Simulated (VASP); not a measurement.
BaNaCuClO2, 6 atoms in the cell. It takes space group P4mm (No. 99, tetragonal). Conventional cell: a = 3.969 Å, b = 3.969 Å, c = 7.099 Å, α = 90.00°, β = 90.00°, γ = 90.00°. Ba (site symmetry 4mm) has 4 O at 2.64 Å as nearest neighbours. Around Cu (site symmetry 4mm) lie 4 O at 1.99 Å. Cl (site symmetry 4mm) is surrounded by 2 Cu at 3.35 to 3.74 Å and 4 Ba at 3.37 Å and 4 Na at 3.47 Å. Na (site symmetry 4mm) is surrounded by 4 O at 2.46 Å. O (site symmetry 2mm) is surrounded by 2 Cu at 1.99 Å. The cell comes from a database or a generator and needn't be the stable form of this composition.

* Program: VASP 6.6.1
* Task: single point
* Functional: PBEsol
* Potentials or basis: VASP PAW PBE potentials, release 54 (Ba_sv, Cu, Cl, Na_pv, O)
* Cutoff: 520 eV
* k mesh: 7 × 7 × 4
* Occupations: gaussian, width 0.02 eV
* Spin: no spin polarisation
* Further INCAR settings: ALGO = Normal; EDIFF = 1e-07; NBANDS = 32

Potentials or basis: VASP PAW PBE potentials, release 54 (Ba_sv, Cu, Cl, Na_pv, O).

Command:

```console
$ cat potpaw_PBE.54/Ba_sv/POTCAR potpaw_PBE.54/Cu/POTCAR potpaw_PBE.54/Cl/POTCAR potpaw_PBE.54/Na_pv/POTCAR potpaw_PBE.54/O/POTCAR > POTCAR
$ mpirun -np 1 vasp_std > vasp.out
```

Hardware: 1 thread of Intel(R) Xeon(R) 6975P-C (Granite Rapids) (shared host).

Problem. Estimate the wall time of this run.

Solution. It took 63 s on 1 thread of Intel(R) Xeon(R) 6975P-C (Granite Rapids), with other jobs on the host, peak memory 0.29 GiB. Counts: scf iterations 17, k points 30.
